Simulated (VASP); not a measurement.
# K3Rh5O12 (a cell with a defect) in VASP: further runs, part 2 of 2

VASP 6.6.1. Earlier steps stand in the parts before.

### Step 3. Single point, PBEsol

INCAR reads:

```
SYSTEM = K3Rh5O12
PREC = Accurate
ENCUT = 520
EDIFF = 1E-6
ISMEAR = -1
SIGMA = 0.1
LREAL = .False.
LASPH = .True.
NELM = 120
ALGO = Normal
ISIF = 2
LWAVE = .False.
LCHARG = .False.
GGA = PS
NBANDS = 103
GGA_COMPAT = .False.
```

KPOINTS reads:

```
Automatic mesh
0
Gamma
  2 2 3
  0 0 0
```

POSCAR reads:

```
K3Rh5O12
1.0
    7.9831540000      0.0000000000      0.0000000000
    0.0000000000      7.9831540000      0.0000000000
    0.0000000000      0.0000000000      3.9915770000
Rh O K
5 12 3
Direct
    0.0000000000      0.0000000000      0.0000000000
    0.2441259975      0.2441259975      0.5000000000
    0.2441259975      0.7558740025      0.5000000000
    0.7558740025      0.2441259975      0.5000000000
    0.7558740025      0.7558740025      0.5000000000
    0.1940982575      0.1940982575      0.0000000000
    0.2289145159      0.0000000000      0.5000000000
    0.0000000000      0.2289145159      0.5000000000
    0.1940982575      0.8059017425      0.0000000000
    0.2465801931      0.5000000000      0.5000000000
    0.0000000000      0.7710854841      0.5000000000
    0.8059017425      0.1940982575      0.0000000000
    0.7710854841      0.0000000000      0.5000000000
    0.5000000000      0.2465801931      0.5000000000
    0.8059017425      0.8059017425      0.0000000000
    0.7534198069      0.5000000000      0.5000000000
    0.5000000000      0.7534198069      0.5000000000
    0.0000000000      0.5000000000      0.0000000000
    0.5000000000      0.0000000000      0.0000000000
    0.5000000000      0.5000000000      0.0000000000
```

Potentials or basis: VASP PAW PBE potentials, release 64 (Rh_pv, O, K_sv).

Launch:

```bash
$ cat potpaw_PBE.64/Rh_pv/POTCAR potpaw_PBE.64/O/POTCAR potpaw_PBE.64/K_sv/POTCAR > POTCAR
$ mpirun -np 1 vasp_std > vasp.out
```

OUTCAR:

```text
SYSTEM = K3Rh5O12
   PREC = Accurate
   ENCUT = 520
   EDIFF = 1E-6
   ISMEAR = -1
   LREAL = .False.
   LASPH = .True.
   NELM = 120
   ISIF = 2
   GGA = PS

 ion  position               nearest neighbor table
   1  0.000  0.000  0.000-   6 2.19   9 2.19  12 2.19  15 2.19
   2  0.244  0.244  0.500-   7 1.95   8 1.95  10 2.04  14 2.04   6 2.07   6 2.07  19 3.46  18 3.46
                            18 3.46  19 3.46  20 3.51  20 3.51
   3  0.244  0.756  0.500-   7 1.95  11 1.95  10 2.04  17 2.04   9 2.07   9 2.07  19 3.46  18 3.46
                            18 3.46  19 3.46  20 3.51  20 3.51
   4  0.756  0.244  0.500-   8 1.95  13 1.95  14 2.04  16 2.04  12 2.07  12 2.07  19 3.46  18 3.46
[... 850 lines left out ...]
  in kB     -167.2477003   -167.2477003    -28.0628862      0.0000000     -0.0000000      0.0000000
  external PRESSURE =    -120.8527622 kB  Pullay stress =       0.0000000 kB

 VOLUME and BASIS-vectors are now :
 -----------------------------------------------------------------------------
  energy-cutoff  :      520.00
  volume of cell :      254.39
      direct lattice vectors                 reciprocal lattice vectors
     7.983154000  0.000000000  0.000000000     0.125263774  0.000000000  0.000000000
     0.000000000  7.983154000  0.000000000     0.000000000  0.125263774  0.000000000
     0.000000000  0.000000000  3.991577000     0.000000000  0.000000000  0.250527548

 POSITION                                       TOTAL-FORCE (eV/Angst)
 -----------------------------------------------------------------------------------
      0.00000      0.00000      0.00000        -0.000000      0.000000     -0.000000
      1.94890      1.94890      1.99579        -0.004983     -0.004983     -0.000000
      1.94890      6.03426      1.99579        -0.004983      0.004983     -0.000000
      6.03426      1.94890      1.99579         0.004983     -0.004983      0.000000
      6.03426      6.03426      1.99579         0.004983      0.004983      0.000000
      1.54952      1.54952      0.00000         0.003908      0.003908     -0.000000
[... 12 lines left out ...]
      3.99158      0.00000      0.00000        -0.000000      0.000000     -0.000000
      3.99158      3.99158      0.00000        -0.000000      0.000000     -0.000000
 -----------------------------------------------------------------------------------
    total drift:                               -0.000000     -0.000000     -0.000000

  FREE ENERGIE OF THE ION-ELECTRON SYSTEM (eV)
  ---------------------------------------------------
  free  energy   TOTEN  =      -119.5104237702 eV

  energy  without entropy=     -118.7613360809  energy(sigma->0) =     -119.13587993
```

Run time: 3.7 min. Hardware: 1 thread of Intel Xeon Platinum 8375C at 2.90GHz (Ice Lake), shared host; peak memory 0.38 GiB.

Results:

```yaml
Free_energy: -119.5104 eV
Pressure: -12.1 GPa
Largest_force: 0.016 eV/Å
Band_gap_on_the_k_mesh: zero (bands 87 and 88 overlap by 0.19 eV)
```

Forces on the atoms (eV/Å):
```
Rh   0.000  0.000  0.000
Rh  -0.005 -0.005  0.000
Rh  -0.005  0.005  0.000
Rh   0.005 -0.005  0.000
Rh   0.005  0.005  0.000
O    0.004  0.004  0.000
O    0.016  0.000  0.000
O    0.000  0.016  0.000
O    0.004 -0.004  0.000
O   -0.016  0.000  0.000
O    0.000 -0.016  0.000
O   -0.004  0.004  0.000
O   -0.016  0.000  0.000
O    0.000 -0.016  0.000
O   -0.004 -0.004  0.000
O    0.016  0.000  0.000
O    0.000  0.016  0.000
K    0.000  0.000  0.000
K    0.000  0.000  0.000
K    0.000  0.000  0.000
```

Levels at points of the mesh, in eV from the Fermi level:
```tsv
k point	band 83	band 84	band 85	band 86	band 87	band 88	band 89	band 90	band 91	band 92
(0.00, 0.00, 0.00)	-0.55	-0.47	-0.24	-0.15	-0.15	-0.09	0.03	0.18	0.23	0.23
(0.50, 0.00, 0.00)	-0.50	-0.36	-0.20	-0.13	-0.01	0.01	0.03	0.11	0.21	0.34
(0.50, 0.50, 0.00)	-0.37	-0.37	-0.22	-0.06	-0.06	-0.03	0.11	0.22	0.22	0.40
```

Caveat: the k points lie up to 0.52 Å⁻¹ apart; the PAW data sets were made with another functional, which shifts forces and pressure a little.
